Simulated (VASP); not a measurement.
# Be3N2 (R3m) in VASP: a series of runs

The runs below take Be3N2 through single point, relaxation of cell and atoms, with PBEsol.

All numbers are computed with VASP 6.6.1; they aren't measurements. Logs are shortened: lines on timing, memory, paths and dates and some standing lists are left out, and cuts for length are marked.

### Step 1. The cell of the first run

Symmetry: R3m, No. 160, trigonal system. The conventional cell has a = 2.835 Å, b = 2.835 Å, c = 14.557 Å, α = 90.00°, β = 90.00°, γ = 120.00°. Be (site symmetry 3m) has 4 N at 1.65 to 2.19 Å and 3 Be at 2.22 Å within 2.3 Å. Within 2.3 Å of Be (site symmetry 3m) lie 4 N at 1.65 to 1.84 Å and 3 Be at 2.24 Å. Within 2.3 Å of Be (site symmetry 3m) lie 4 N at 1.68 to 1.77 Å and 6 Be at 2.22 to 2.24 Å. Within 2.2 Å of N (site symmetry 3m) lie 5 Be at 1.65 to 1.68 Å. N (site symmetry 3m) has 7 Be at 1.77 to 2.19 Å within 2.4 Å.

### Step 2. Single point, PBEsol

INCAR reads:

```
PREC = Accurate ; ENCUT = 520
EDIFF = 1E-6 ; ISMEAR = 0
SIGMA = 0.02 ; LREAL = False
LASPH = True ; NELM = 100
ALGO = Normal ; ISIF = 2
LWAVE = False ; LCHARG = False
GGA = PS ; NBANDS = 16
```

KPOINTS reads:

```
Automatic mesh
0
Gamma
  9 9 9
```

POSCAR reads:

```
Be3N2
1.0
    1.4175458648      0.8184204866      4.8523276443
   -1.4175458648      0.8184204866      4.8523276443
    0.0000000000     -1.6368409733      4.8523276443
Be N
3 2
Direct
    0.8589138259      0.8589138259      0.8589138259
    0.3176457750      0.3176457750      0.3176457750
    0.0888920371      0.0888920371      0.0888920371
    0.2041814104      0.2041814104      0.2041814104
    0.7084669516      0.7084669516      0.7084669516
```

Potentials or basis: VASP PAW PBE potentials, release 64 (Be, N).

The run is started by

```bash
cat potpaw_PBE.64/Be/POTCAR potpaw_PBE.64/N/POTCAR > POTCAR
mpirun -np 1 vasp_std > vasp.out
```

OUTCAR:

```text
PREC = Accurate
   ENCUT = 520
   EDIFF = 1E-6
   ISMEAR = 0
   LREAL = False
   LASPH = True
   NELM = 100
   ISIF = 2
   GGA = PS

 ion  position               nearest neighbor table
   1  0.859  0.859  0.859-   4 1.65   4 1.65   4 1.65   3 2.22   3 2.22   3 2.22
   2  0.318  0.318  0.318-   4 1.65   5 1.84   5 1.84   5 1.84   3 2.24   3 2.24   3 2.24
   3  0.089  0.089  0.089-   4 1.68   5 1.77   5 1.77   5 1.77   1 2.22   1 2.22   1 2.22   2 2.24
                             2 2.24   2 2.24
   4  0.204  0.204  0.204-   1 1.65   1 1.65   1 1.65   2 1.65   3 1.68
   5  0.708  0.708  0.708-   3 1.77   3 1.77   3 1.77   2 1.84   2 1.84   2 1.84

  LATTYP: Found a trigonal (rhomboedric) cell.
 ALAT       =     5.1209698241
 COS(alpha) =     0.8467502407

  Lattice vectors:

 A1 = (   1.4175458648,   0.8184204866,   4.8523276443)
 A2 = (  -1.4175458648,   0.8184204866,   4.8523276443)
 A3 = (   0.0000000000,  -1.6368409733,   4.8523276443)

Analysis of symmetry for initial positions (statically):
=====================================================================
 Subroutine PRICEL returns:
 Original cell was already a primitive cell.

 Routine SETGRP: Setting up the symmetry group for a
 trigonal (rhombohedral) supercell.

 Subroutine GETGRP returns: Found  6 space group operations
 (whereof  6 operations were pure point group operations)
 out of a pool of 12 trial point group operations.

The static configuration has the point symmetry C_3v.

Analysis of symmetry for dynamics (positions and initial velocities):
=====================================================================
 Subroutine PRICEL returns:
 Original cell was already a primitive cell.

 Routine SETGRP: Setting up the symmetry group for a
 trigonal (rhombohedral) supercell.

 Subroutine GETGRP returns: Found  6 space group operations
 (whereof  6 operations were pure point group operations)
 out of a pool of 12 trial point group operations.

The dynamic configuration has the point symmetry C_3v.

 Subroutine INISYM returns: Found  6 space group operations
 (whereof  6 operations are pure point group operations),
 and found     1 'primitive' translations

----------------------------------------------------------------------------------------

                                     Primitive cell

  volume of cell :      33.7765

  direct lattice vectors                    reciprocal lattice vectors
     1.417545865  0.818420487  4.852327644     0.352722273  0.203644299  0.068695554
    -1.417545865  0.818420487  4.852327644    -0.352722273  0.203644299  0.068695554
     0.000000000 -1.636840973  4.852327644     0.000000000 -0.407288599  0.068695554

  length of vectors
     5.120969824  5.120969824  5.120969824     0.413041259  0.413041259  0.413041259

  position of ions in fractional coordinates (direct lattice)
     0.858913826  0.858913826  0.858913826
     0.317645775  0.317645775  0.317645775
     0.088892037  0.088892037  0.088892037
     0.204181410  0.204181410  0.204181410
     0.708466952  0.708466952  0.708466952

  ion indices of the primitive-cell ions
   primitive index   ion index
                 1           1
                 2           2
                 3           3
                 4           4
                 5           5

----------------------------------------------------------------------------------------

 KPOINTS: Automatic mesh

Automatic generation of k-mesh.
 Grid dimensions read from file:
 generate k-points for:    9    9    9

 Generating k-lattice:

  Cartesian coordinates                     Fractional coordinates (reciprocal lattice)
     0.039191364  0.022627144  0.007632839     0.111111111  0.000000000  0.000000000
    -0.039191364  0.022627144  0.007632839     0.000000000  0.111111111  0.000000000
     0.000000000 -0.045254289  0.007632839     0.000000000  0.000000000  0.111111111

  Length of vectors
     0.045893473  0.045893473  0.045893473

  Shift w.r.t. Gamma in fractional coordinates (k-lattice)
     0.000000000  0.000000000  0.000000000

 Subroutine IBZKPT returns following result:
 ===========================================

 Found     85 irreducible k-points:

 Following reciprocal coordinates:
            Coordinates               Weight
  0.000000  0.000000  0.000000      1.000000
  0.111111  0.000000  0.000000      6.000000
  0.222222  0.000000  0.000000      6.000000
  0.333333  0.000000  0.000000      6.000000
  0.444444  0.000000  0.000000      6.000000
  0.111111  0.111111  0.000000      6.000000
[... 16 lines left out ...]
 -0.333333  0.333333  0.000000      6.000000
  0.444444  0.444444  0.000000      6.000000
 [... further k-points ...]
   k-points           NKPTS =     85   k-points in BZ     NKDIM =     85   number of bands    NBANDS=     16
   number of dos      NEDOS =    301   number of ions     NIONS =      5
   total plane-waves  NPLWV =  64000
   dimension x,y,z NGX =    40 NGY =   40 NGZ =   40
   dimension x,y,z NGXF=    80 NGYF=   80 NGZF=   80
   ions per type =               3   2
   NGX,Y,Z   is equivalent  to a cutoff of  12.99, 12.99, 12.99 a.u.
   NGXF,Y,Z  is equivalent  to a cutoff of  25.97, 25.97, 25.97 a.u.
 SYSTEM =  unknown system
   PREC   = accura    normal or accurate (medium, high low for compatibility)
   ISTART =      0    job   : 0-new  1-cont  2-samecut
   ICHARG =      2    charge: 1-file 2-atom 10-const
   ISPIN  =      1    spin polarized calculation?
   LNONCOLLINEAR =      F non collinear calculations
   LSORBIT =      F    spin-orbit coupling
   LASPH  =      T    aspherical Exc in radial PAW
   ENCUT  =  520.0 eV  38.22 Ry    6.18 a.u.   9.52  9.52  9.52*2*pi/ulx,y,z
   NELM   =    100;   NELMIN=  2; NELMDL= -5     # of ELM steps
   EDIFF  = 0.1E-05   stopping-criterion for ELM
   LREAL  =      F    real-space projection
   EDIFFG = 0.1E-04   stopping-criterion for IOM
   NSW    =      0    number of steps for IOM
   IBRION =     -1    ionic relax: 0-MD 1-quasi-New 2-CG
   NFREE  =      0    steps in history (QN), initial steepest desc. (CG)
   ISIF   =      2    stress and relaxation
   ISYM   =      2    0-nonsym 1-usesym 2-fastsym
   POTIM  = 0.5000    time-step for ionic-motion
   TEBEG  =    0.0;   TEEND  =   0.0 temperature during run
   PSTRESS=    0.0 pullay stress
   NELECT =      16.0000    total number of electrons
   NUPDOWN=      -1.0000    fix difference up-down
   EMIN   =  10.00;   EMAX   =-10.00  energy-range for DOS
   EFERMI =   0.00;   METHOD = LEGACY
   ISMEAR =     0;   SIGMA  =   0.02  broadening in eV -4-tet -1-fermi 0-gaus
   EFERMI_NEDOS =   21; number of points for ismear=-14 and -15
   IALGO  =     38    algorithm
   IMIX   =      4    mixing-type and parameters
     AMIX     =   0.40;   BMIX     =  1.00
     AMIX_MAG =   1.60;   BMIX_MAG =  1.00
  volume/ion in A,a.u.               =       6.76        45.59
  Fermi-wavevector in a.u.,A,eV,Ry     =   1.276174  2.411619 22.158715  1.628620
  Thomas-Fermi vector in A             =   2.408845
   LORBIT       =      0    0 simple, 1 ext, 2 COOP (PROOUT), +10 PAW based schemes
   GGA     = PS    functional components
   LHFCALC =     F    Hartree Fock is set to
   AEXX    =    0.0000 exact exchange contribution
   IVDW    =     0    specifies the selected vdW correction
   LEPSILON=     F    determine dielectric tensor
   LRPA    =     F    only Hartree local field effects (RPA)
 non-spin polarized calculation
 Gauss-broadening in eV      SIGMA  =   0.02
  energy-cutoff  :      520.00
  volume of cell :       33.78
 maximum number of plane-waves:       922
 NGX is ok and might be reduce to    40
   NGX = 19   NGY = 19   NGZ = 19

 number of electron      15.9999998 magnetization

 Free energy of the ion-electron system (eV)
  ---------------------------------------------------
  ext. energy  EPLUGINS =         0.00000000
  ---------------------------------------------------
  free energy    TOTEN  =       -34.70505317 eV

  energy without entropy =      -34.70505317  energy(sigma->0) =      -34.70505317

 E-fermi :   6.1138     XC(G=0): -11.5574

 val. band max:        5.9414657779   @ k =   0.0000   0.0000   0.0000
 cond. band min:       8.7736461921   @ k =  -0.4444  -0.4444   0.1111
 fundamental gap:      2.8321804142
 Fermi energy:         6.1138191770

 k-point     1 :       0.0000    0.0000    0.0000
  band No.  band energies     occupation
      1     -10.5363      2.00000
      2      -8.2991      2.00000
      3      -1.7421      2.00000
      4       4.7348      2.00000
      5       4.7348      2.00000
      6       5.4876      2.00000
[... 8 lines left out ...]
     15      17.5369      0.00000
     16      18.3999      0.00000

 k-point     2 :       0.1111    0.0000    0.0000
  band No.  band energies     occupation
      1     -10.3560      2.00000
      2      -8.1950      2.00000
      3      -1.5115      2.00000
      4       3.8750      2.00000
      5       4.4591      2.00000
      6       5.1111      2.00000
[... 8 lines left out ...]
     15      18.1196      0.00000
     16      19.5858      0.00000

 k-point     3 :       0.2222    0.0000    0.0000
  band No.  band energies     occupation
      1      -9.8361      2.00000
      2      -7.9204      2.00000
      3      -0.8557      2.00000
      4       2.0450      2.00000
      5       3.4872      2.00000
      6       3.8552      2.00000
[... 8 lines left out ...]
     15      19.0690      0.00000
     16      19.2619      0.00000

 k-point     4 :       0.3333    0.0000    0.0000
  band No.  band energies     occupation
      1      -9.0589      2.00000
      2      -7.6191      2.00000
      3      -0.2851      2.00000
      4       0.6738      2.00000
      5       1.9081      2.00000
      6       3.2836      2.00000
[... 8 lines left out ...]
     15      19.3024      0.00000
     16      19.4346      0.00000

 k-point     5 :       0.4444    0.0000    0.0000
  band No.  band energies     occupation
      1      -8.2546      2.00000
      2      -7.5722      2.00000
      3      -1.1614      2.00000
      4       0.8178      2.00000
      5       1.7693      2.00000
      6       2.9575      2.00000
[... 8 lines left out ...]
     15      19.1332      0.00000
     16      19.2220      0.00000

 k-point     6 :       0.1111    0.1111    0.0000
  band No.  band energies     occupation
      1     -10.3437      2.00000
      2      -8.2241      2.00000
      3      -1.4510      2.00000
      4       3.9502      2.00000
      5       4.3714      2.00000
      6       4.8559      2.00000
[... 8 lines left out ...]
     15      18.1350      0.00000
     16      19.5203      0.00000
[... 267 lines left out ...]
 k-point    21 :       0.4444    0.3333    0.0000
  band No.  band energies     occupation
      1      -8.4893      2.00000
      2      -7.5428      2.00000
      3      -0.8801      2.00000
      4       0.4943      2.00000
      5       1.9772      2.00000
      6       2.1264      2.00000
[... 8 lines left out ...]
     15      19.8637      0.00000
     16      20.8866      0.00000

 k-point    22 :      -0.4444    0.3333   -0.0000
  band No.  band energies     occupation
      1      -7.9623      2.00000
      2      -7.3902      2.00000
      3      -1.0624      2.00000
      4       0.3298      2.00000
      5       0.9647      2.00000
      6       2.5757      2.00000
[... 8 lines left out ...]
     15      19.8705      0.00000
     16      20.5553      0.00000

 k-point    23 :      -0.3333    0.3333    0.0000
  band No.  band energies     occupation
      1      -7.6942      2.00000
      2      -7.3762      2.00000
      3      -0.6971      2.00000
      4      -0.2314      2.00000
      5       1.0702      2.00000
      6       2.1068      2.00000
[... 8 lines left out ...]
     15      19.7899      0.00000
     16      20.7834      0.00000

 k-point    24 :       0.4444    0.4444    0.0000
  band No.  band energies     occupation
      1      -8.2728      2.00000
      2      -7.4998      2.00000
      3      -1.5782      2.00000
      4       0.3059      2.00000
      5       2.2559      2.00000
      6       2.4651      2.00000
[... 8 lines left out ...]
     15      21.0044      0.00000
     16      21.0424      0.00000

 [... further k-points ...]

------------------------ aborting loop because EDIFF is reached ----------------------------------------

  FORCE on cell =-STRESS in cart. coord.  units (eV):
  Direction    XX          YY          ZZ          XY          YZ          ZX
  --------------------------------------------------------------------------------------
  -------------------------------------------------------------------------------------
  Total        0.1351198      0.1351198      0.1218462     -0.0000000     -0.0000000      0.0000000
  in kB        6.4093591      6.4093591      5.7797283     -0.0000000     -0.0000000      0.0000000
  external PRESSURE =       6.1994822 kB  Pullay stress =       0.0000000 kB

 VOLUME and BASIS-vectors are now :
 -----------------------------------------------------------------------------
  energy-cutoff  :      520.00
  volume of cell :       33.78
      direct lattice vectors                 reciprocal lattice vectors
     1.417545865  0.818420487  4.852327644     0.352722273  0.203644299  0.068695554
    -1.417545865  0.818420487  4.852327644    -0.352722273  0.203644299  0.068695554
     0.000000000 -1.636840973  4.852327644     0.000000000 -0.407288599  0.068695554

 POSITION                                       TOTAL-FORCE (eV/Angst)
 -----------------------------------------------------------------------------------
      0.00000     -0.00000     12.50319         0.000000      0.000000     -0.003772
      0.00000     -0.00000      4.62396         0.000000     -0.000000      0.000522
      0.00000     -0.00000      1.29400         0.000000      0.000000     -0.007520
      0.00000     -0.00000      2.97227         0.000000     -0.000000      0.011387
      0.00000     -0.00000     10.31314         0.000000      0.000000     -0.000617
 -----------------------------------------------------------------------------------
    total drift:                                0.000000      0.000000      0.000264

  FREE ENERGIE OF THE ION-ELECTRON SYSTEM (eV)
  ---------------------------------------------------
  free  energy   TOTEN  =       -34.7050531687 eV

  energy  without entropy=      -34.7050531687  energy(sigma->0) =      -34.70505317
```

It took 46 s on 1 thread of Intel Xeon 6975P-C (Granite Rapids), shared host; peak memory 0.24 GiB.

Results:

```
Free energy            : -34.7051 eV
Pressure               : 0.6 GPa
Largest force          : 0.011 eV/Å
Band gap on the k mesh : 2.83 eV (least direct gap 3.99 eV)
```

Forces on the atoms (eV/Å):
```
Be   0.000  0.000 -0.004
Be   0.000  0.000  0.001
Be   0.000  0.000 -0.008
N    0.000  0.000  0.011
N    0.000  0.000 -0.001
```

Caveat: the PAW data sets were made with another functional, which shifts forces and pressure a little; an odd mesh through Γ misses points on the zone boundary, where band edges can lie.

(Continued in part 2 of 2.)
